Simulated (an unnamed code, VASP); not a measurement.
# H15C19 (amorphous poly(p-phenylene) at 300 K): VASP beside the unnamed code

Wanted: the spread between two codes on one cell, functional and k mesh. The cell is taken from a series of runs on this material, whose earlier steps may have relaxed, scaled, displaced or heated it; both programs get it as it stands.

Program: the unnamed code. Level of theory: plane waves, with VASP 6.6.1 beside it; PBE with D3(BJ). Results are calculated unless marked as measured.

## 1. The starting structure

The cell holds 204 atoms: 114 C and 90 H. Cell: a = 12.399 Å, b = 12.399 Å, c = 12.399 Å, α = 90.0°, β = 90.0°, γ = 90.0°. As first built, before any earlier steps moved the atoms or strained the cell (in the runner's words): 3 poly(p-phenylene) chains of 6 units placed at random, at 1.27 g/cm^3; overlaps pushed apart, then 20 ps at 800 K with MMFF94 bonds, angles, torsions, charges and radii (Halgren, J. Comput. Chem. 17, 490 (1996)) in harmonic and 12-6 forms; charges of ions scaled by 0.8. Snapshot after 30 ps at 300 K and fixed volume.

## 2. VASP: single point, PBE with D3(BJ)

A single point takes one fixed geometry, so differences don't come from the geometry; what else differs is listed under the comparison.

Lines of VASP's logs that name or quote its potential files are left out.

Contents of INCAR:

```
SYSTEM = H15C19
PREC = Accurate
ENCUT = 600
EDIFF = 1E-06
NELM = 120
ISMEAR = 0
SIGMA = 0.01
LREAL = Auto
ALGO = Normal
GGA = PE
IVDW = 12
NBANDS = 415
LORBIT = 11
LWAVE = .FALSE.
LCHARG = .FALSE.
ISIF = 2
LASPH = .TRUE.
GGA_COMPAT = .FALSE.
EFERMI = MIDGAP
```

Contents of POSCAR:

```
H15C19
1.0
   12.3985000000      0.0000000000      0.0000000000
    0.0000000000     12.3985000000      0.0000000000
    0.0000000000      0.0000000000     12.3985000000
C H
114 90
Direct
    0.6376300000      0.6300900000      0.3962900000
    0.5787400000      0.5229600000      0.4150600000
    0.4844900000      0.5009200000      0.3636300000
    0.4473000000      0.3962500000      0.3711300000
    0.4889000000      0.3183100000      0.4410500000
    0.5884000000      0.3396900000      0.4931000000
    0.6364800000      0.4407900000      0.4753600000
    0.4394100000      0.2164900000      0.4398000000
    0.4848000000      0.1320600000      0.3797300000
    0.4223900000      0.0412300000      0.3700000000
    0.3288700000      0.0236300000      0.4280200000
    0.2945400000      0.1052300000      0.4953800000
    0.3537900000      0.1971400000      0.5036400000
    0.2807900000      0.9197200000      0.4111700000
    0.3497800000      0.8291800000      0.4245600000
    0.3145100000      0.7268300000      0.3960600000
    0.2172200000      0.7120000000      0.3427600000
    0.1458700000      0.8019200000      0.3351100000
    0.1763400000      0.9029900000      0.3679600000
    0.1890000000      0.6018500000      0.3051800000
    0.1986200000      0.5187900000      0.3796800000
    0.1730300000      0.4173500000      0.3465100000
    0.1510200000      0.3874000000      0.2421000000
    0.1413900000      0.4678100000      0.1686800000
    0.1628200000      0.5742500000      0.1994500000
    0.1427900000      0.2733100000      0.2131600000
    0.0521000000      0.2289600000      0.1657000000
    0.0532100000      0.1230400000      0.1276500000
    0.1477200000      0.0628400000      0.1325000000
    0.2350000000      0.1050200000      0.1852900000
[... 168 atom lines left out ...]
    0.8769000000      0.5893400000      0.5408800000
    0.0591000000      0.3269700000      0.6749600000
    0.2170200000      0.4533500000      0.6679100000
    0.8376800000      0.3294700000      0.6101100000
    0.8691300000      0.3560600000      0.7398900000
    0.7801400000      0.4508700000      0.6646000000
```

Contents of KPOINTS:

```
Automatic mesh
0
Gamma
1 1 1
0 0 0
```

PAW data sets: C and H (PBE family, release 64).

Launch:

```sh
$ export OMP_NUM_THREADS=3
$ mpirun -np 1 vasp_gam
```

Numbers of over 12 decimals in the logs are rounded to 6 here.

The log of the run:

```text
[banner, memory and clock lines left out]
running    1 mpi-ranks, on    1 nodes
[...]
Offloading initialized ...    1 GPUs detected
[...]
LDA part: xc-table for (Slater+PW92), standard interpolation
 POSCAR, INCAR and KPOINTS ok, starting setup
[...]
entering main loop
       N       E                     dE             d eps       ncg     rms          rms(c)
DAV:   1     0.389950483283E+04    0.38995E+04   -0.31125E+05   830   0.138E+03
DAV:   2    -0.102637163142E+04   -0.49259E+04   -0.46267E+04  1029   0.304E+02
DAV:   3    -0.146640985888E+04   -0.44004E+03   -0.43463E+03  1036   0.905E+01
DAV:   4    -0.147761400114E+04   -0.11204E+02   -0.11163E+02  1028   0.162E+01
[...]
DAV:  16    -0.134653180294E+04   -0.15069E-05   -0.12078E-05   940   0.728E-03    0.481E-03
DAV:  17    -0.134653180419E+04   -0.12564E-05   -0.26828E-06   796   0.450E-03    0.176E-03
DAV:  18    -0.134653180478E+04   -0.58959E-06   -0.17448E-06   708   0.243E-03
   1 F= -.13632274E+04 E0= -.13632274E+04  d E =0.000000E+00
```

Hardware: 1 × NVIDIA H100 80GB HBM3 (shared with other runs) with 1 MPI rank × 3 threads of AMD EPYC 7R13 (Zen 3), shared host.

OUTCAR, selected parts (step 2):

```text
  FREE ENERGIE OF THE ION-ELECTRON SYSTEM (eV)
  ---------------------------------------------------
  free  energy   TOTEN  =     -1363.2273629749 eV

  energy  without entropy=    -1363.2273629749  energy(sigma->0) =    -1363.22736297
```

The run ends at a pressure of 5.70 GPa, with forces up to 6.9 eV/Å.

## 3. The unnamed code: single point, PBE with D3(BJ)

The unnamed code runs on its default PAW (the set named soft_2) files.

The same cell, functional and mesh now go to the unnamed code, which takes its cutoff from its data sets.

Contents of input.yaml:

```yaml
crystal:
  lattice:
    - [12.3985, 0.0, 0.0]
    - [0.0, 12.3985, 0.0]
    - [0.0, 0.0, 12.3985]
  atoms:
    - { symbol: C, position: [0.63763, 0.63009, 0.39629] }
    - { symbol: C, position: [0.57874, 0.52296, 0.41506] }
    - { symbol: C, position: [0.48449, 0.50092, 0.36363] }
    - { symbol: C, position: [0.4473, 0.39625, 0.37113] }
    - { symbol: C, position: [0.4889, 0.31831, 0.44105] }
    - { symbol: C, position: [0.5884, 0.33969, 0.4931] }
    - { symbol: C, position: [0.63648, 0.44079, 0.47536] }
    - { symbol: C, position: [0.43941, 0.21649, 0.4398] }
    - { symbol: C, position: [0.4848, 0.13206, 0.37973] }
    - { symbol: C, position: [0.42239, 0.04123, 0.37] }
    - { symbol: C, position: [0.32887, 0.02363, 0.42802] }
    - { symbol: C, position: [0.29454, 0.10523, 0.49538] }
    - { symbol: C, position: [0.35379, 0.19714, 0.50364] }
    - { symbol: C, position: [0.28079, 0.91972, 0.41117] }
    - { symbol: C, position: [0.34978, 0.82918, 0.42456] }
    - { symbol: C, position: [0.31451, 0.72683, 0.39606] }
    - { symbol: C, position: [0.21722, 0.712, 0.34276] }
    - { symbol: C, position: [0.14587, 0.80192, 0.33511] }
    - { symbol: C, position: [0.17634, 0.90299, 0.36796] }
    - { symbol: C, position: [0.189, 0.60185, 0.30518] }
    - { symbol: C, position: [0.19862, 0.51879, 0.37968] }
    - { symbol: C, position: [0.17303, 0.41735, 0.34651] }
    - { symbol: C, position: [0.15102, 0.3874, 0.2421] }
    - { symbol: C, position: [0.14139, 0.46781, 0.16868] }
    - { symbol: C, position: [0.16282, 0.57425, 0.19945] }
    - { symbol: C, position: [0.14279, 0.27331, 0.21316] }
    - { symbol: C, position: [0.0521, 0.22896, 0.1657] }
    - { symbol: C, position: [0.05321, 0.12304, 0.12765] }
    - { symbol: C, position: [0.14772, 0.06284, 0.1325] }
    - { symbol: C, position: [0.235, 0.10502, 0.18529] }
[... 168 atom lines left out ...]
    - { symbol: H, position: [0.8769, 0.58934, 0.54088] }
    - { symbol: H, position: [0.0591, 0.32697, 0.67496] }
    - { symbol: H, position: [0.21702, 0.45335, 0.66791] }
    - { symbol: H, position: [0.83768, 0.32947, 0.61011] }
    - { symbol: H, position: [0.86913, 0.35606, 0.73989] }
    - { symbol: H, position: [0.78014, 0.45087, 0.6646] }
kpoints:
  mp_grid: { grid: [1, 1, 1] }
hamiltonian:
  xc: pbe
  dispersion: d3bj
scf:
  occupations: { method: fixed }
output:
  forces: true
  stress: true
  populations: true
  dos:
    method: { smearing: { sigma: 0.15 } }
    de: 0.1
    projected: { site_lists: { C: [C], H: [H] } }
  eigenvalues: true
```

Launch:

```sh
$ dft run input.yaml --threads 4 --pin off --max-ram 8192MiB --backend cpu --events-out ev --progress --plain --runs-dir out
```

The log of the run:

```text
Engine: dft, aarch64-unknown-linux-gnu
Pseudopotentials: kind: paw
Pseudopotential: C, paw, valence charge 4, recommended cutoff 420 eV (normal), C.paw
Pseudopotential: H, paw, valence charge 1, recommended cutoff 420 eV (normal), H.paw
Functional definition: PBE
  parameter kappa = 0.804
  parameter beta = 0.066725
  exchange = pbe_x(kappa = kappa, mu = beta*pi^2/3)
  correlation = pbe_c(beta = beta)
Crystal: 204 atoms, lattice volume = 1905.932 Å³
Basis set: ecut = 420 eV, 37385 PW (Γ), exchange–correlation on 180×180×180 points (8 copies of the dense FFT grid, shifted against one another)
Bands: 477, of which v1, the nominal top of the filled ones, is band 273 counted from 1 (272 counted from 0)
Symmetry: 1 space group operations
Space group: P1 (ITA 1), of the structure as read, at distance tolerance 1.2e-4 Å
k-points: 1
Non-local potential: C, projectors of the file, l = 0: 2, l = 1: 2, l = 2: 1
Non-local potential: H, projectors of the file, l = 0: 2, l = 1: 1
PAW form: soft (Blöchl's): semilocal exchange-correlation on the pseudo side does not see the compensation charge
PAW one-centre angular grid: C, 110 points (default); XC on 64 Gauss nodes
PAW one-centre angular grid: H, 110 points (default); XC on 64 Gauss nodes
Initial density: superposition of atomic densities (neutral atoms: chi_scale 0, normalization atom), corrected by the library's trained network
Initial wavefunctions: pseudopotential atomic-orbital guess
Functional: x = pbe(κ = 0.804, μ = 0.219515), c = pbe(β = 0.066725)
SCF iter   1: F=—  HF=-30042.604558 eV  |F-HF|=—  |Δ(HF+E_count)|=         —  Δρ=4.04e-3  dr2=3.89e-1  ethr=1.77e-3  ⟨swp⟩=5.0  Hψ=1648  notcnv=0  defer=201
preconditioner: auto → Resta (q_TF=auto, 2.215 Å⁻¹)  ε∞=2.7  [insulator: Δε(μ)=2.791 eV  Ē_g=15.363 eV  n_scr=364 (ndim 8)  ℏωp=19.9 eV  f_vac=0.135  ε∞_Penn≈2.7]
SCF iter   2: F=—  HF=-30042.571471 eV  |F-HF|=—  |Δ(HF+E_count)|=   3.31e-2  Δρ=2.03e-3  dr2=6.62e-2  ethr=7.12e-5  ⟨swp⟩=3.0  Hψ=824  notcnv=0  defer=202
SCF iter   3: F=—  HF=-30042.586157 eV  |F-HF|=—  |Δ(HF+E_count)|=   1.47e-2  Δρ=7.24e-4  dr2=1.15e-2  ethr=1.21e-5  ⟨swp⟩=3.0  Hψ=457  notcnv=0  defer=202
SCF iter   4: F=—  HF=-30042.588878 eV  |F-HF|=—  |Δ(HF+E_count)|=   2.72e-3  Δρ=1.98e-4  dr2=1.21e-3  ethr=2.11e-6  ⟨swp⟩=2.0  Hψ=488  notcnv=0  defer=202
SCF iter   5: F=—  HF=-30042.589359 eV  |F-HF|=—  |Δ(HF+E_count)|=   4.81e-4  Δρ=8.09e-5  dr2=2.02e-4  ethr=2.22e-7  ⟨swp⟩=2.0  Hψ=497  notcnv=0  defer=202
SCF iter   6: F=—  HF=-30042.589396 eV  |F-HF|=—  |Δ(HF+E_count)|=   3.71e-5  Δρ=3.02e-5  dr2=2.33e-5  ethr=3.71e-8  ⟨swp⟩=2.0  Hψ=516  notcnv=0  defer=201
SCF iter   7: F=—  HF=-30042.592575 eV  |F-HF|=—  |Δ(HF+E_count)|=   3.18e-3  Δρ=1.10e-5  dr2=3.36e-6  ethr=4.27e-9  ⟨swp⟩=2.0  Hψ=736  notcnv=0  defer=201
SCF iter   8: F=—  HF=-30042.592575 eV  |F-HF|=—  |Δ(HF+E_count)|=   2.88e-7  Δρ=3.62e-6  dr2=3.44e-7  ethr=6.15e-10  ⟨swp⟩=2.0  Hψ=541  notcnv=0  defer=201
SCF iter   9: F=-30042.592576 eV  HF=-30042.592576 eV  |F-HF|=5.74e-9  |Δ(HF+E_count)|=   1.55e-7  Δρ=1.34e-6  dr2=5.78e-8  ethr=1.83e-11  ⟨swp⟩=19.0  Hψ=3659  notcnv=0
SCF 1 converged in 9 iterations: F = -30042.592576 eV  dr2 = 5.78e-8
  greatest PAW one-centre occupation: 0.700 electrons in one spin orbital (limit 2), on the C atom at site 76 (counted from 0), in its partial waves of l = 0
SCF converged after 9 iterations
Free energy (F): -30042.592576 eV
Harris-Foulkes:  -30042.592576 eV  (|F-HF|=5.74e-9)
Internal energy: -30042.592576 eV  (E = F + TS)
E sigma→0 (E₀):  -30042.592576 eV
Fermi energy:    1.230793 eV
--- Per-component energies (eV) ---
  E_band       = -3176.426822
  E_kinetic    = 11691.128181
  E_local      = -31333.884021  (includes V_loc(G=0)·N_el)
  E_nonlocal   = 3307.994910
  E_hartree    = 10925.007422
  E_xc         = -6300.825853
  E_vxc        = -7839.098262  (∫ρ·V_xc dr)
  E_paw        = -11387.766412  (= ΣΔE_a)
  E_vpaw       = -852.454379  (= ΣTr[D̂ρ^β])
  E_aug_tail   = -0.124130  (compensation charges beyond the density's cutoff)
  E_ewald      = -6927.424571
  E_disp       = -16.698100  (pairwise vdW)
  E_smearing   = -0.000000  (= −TS)
  E_closure    = -0.000000  (closes the sum)
  Σ components = -30042.592576   (vs F -30042.592576, Δ=0.00e0)
--- Forces (eV/Å), atoms counted from 1 ---
  atom   1  C     -1.71754373    -2.37029758    -0.73658224
  atom   2  C      3.45765215    -0.04056337     1.16038195
  atom   3  C      1.72623272    -3.16889077     2.37656567
  atom   4  C     -2.31024374     0.03212924     0.05165144
  atom   5  C      1.93241540     2.46292747    -0.52453432
  atom   6  C      0.06524256     0.34059646    -0.30366147
  atom   7  C     -2.06550029     0.13874247    -1.20762575
  atom   8  C      1.76038680    -1.63297771    -0.10567399
  atom   9  C     -1.19274079     0.64147450    -0.00631998
[...]
--- Löwdin populations: 204 sites ---
  site symbol       q [e]
     0      C      4.4723
     1      C      3.9343
     2      C      4.1635
     3      C      4.1160
     4      C      3.9806
     5      C      4.1303
     6      C      4.1476
     7      C      3.9542
     8      C      4.1341
     9      C      4.1183
    10      C      3.9680
    11      C      4.1390
    12      C      4.1334
    13      C      3.9589
    14      C      4.1273
    15      C      4.1281
    16      C      3.9553
    17      C      4.1248
    18      C      4.1411
    19      C      3.9691
    20      C      4.1142
    21      C      4.1303
    22      C      3.9552
    23      C      4.1119
[...]
196      H      0.8223
   197      H      0.8104
   198      H      0.8162
   199      H      0.8174
   200      H      0.8173
   201      H      0.8044
   202      H      0.8102
   203      H      0.8174
  spilling = 0.011176 (of n_electrons = 546.000000)
```

Wall time 2.2 min (4 threads of Arm Neoverse N1, shared host); peak memory 2.6 GiB.

## 4. Differences

Known differences besides the potentials themselves: fixed occupations in the unnamed code, narrow Gaussian smearing in VASP; the cutoff is 420 eV in the unnamed code and 600 eV in VASP (PREC = Accurate, projectors in real space). Total energies have different zeros and are not compared.

Both answers:

| quantity | unnamed code | VASP | difference |
| --- | --- | --- | --- |
| pressure (GPa) | 5.74 | 5.70 | +0.04 |
| gap on the k mesh (eV) | 2.768 | 2.766 | +0.001 |

Forces on 9 of the 204 atoms, those with the largest forces and the largest differences (eV/Å; atoms numbered as in POSCAR):

| atom | unnamed code x, y, z | VASP x, y, z |
| --- | --- | --- |
| C3 | 1.726, -3.169, 2.377 | 1.695, -3.127, 2.337 |
| C37 | 0.536, 0.863, -0.318 | 0.500, 0.874, -0.292 |
| C38 | -3.891, 3.576, 1.885 | -3.860, 3.552, 1.869 |
| C79 | -2.093, -3.161, -1.486 | -2.095, -3.123, -1.495 |
| C81 | 0.944, 3.016, 2.434 | 0.940, 3.008, 2.422 |
| C98 | 3.130, 0.867, 1.997 | 3.124, 0.848, 2.020 |
| C103 | -0.495, -2.491, -1.376 | -0.502, -2.446, -1.360 |
| H118 | -1.952, 2.811, -2.545 | -1.948, 2.803, -2.536 |
| H142 | 5.520, -0.993, -4.031 | 5.505, -0.991, -4.022 |

The forces differ by 15 meV/Å r.m.s., which is 1.4 % of the r.m.s. force of 1.024 eV/Å (both taken over all components). A gap on the mesh is an upper bound, since the band edges may lie between its points.

## 5. Results

```json
{
 "r.m.s. force difference (single point, PBE with D3(BJ))": "1.4 % of the r.m.s. force"
}
```

The r.m.s. force difference is 1.4 % of the r.m.s. force (single point, PBE with D3(BJ)), within the 3 % picked in this series as the mark of a large difference. Such differences can come from data sets, numerical settings and the points named under the comparisons, not from the functional's error against experiment.

[Lines on the potential files, build, host, timing and source positions are cut from VASP's logs without a mark.]

[Logs are printed without paths, hosts, clocks, repeated set-up lines and the standing remarks that a program may print on its own settings, such as how far it seeks lower states.]

[Hosts, paths, dates, database ids (printed as entryN), source tags and the programs' standing remarks are cut or masked in the printed files.]

[VASP runs that did not converge can be left out without a line of their own.]

[The MMFF94 radii named for the starting cell were scaled by 0.96; in molecules described by MMFF94, hydrogen bound to N, O or S took a small fixed 12-6 site in their place.]
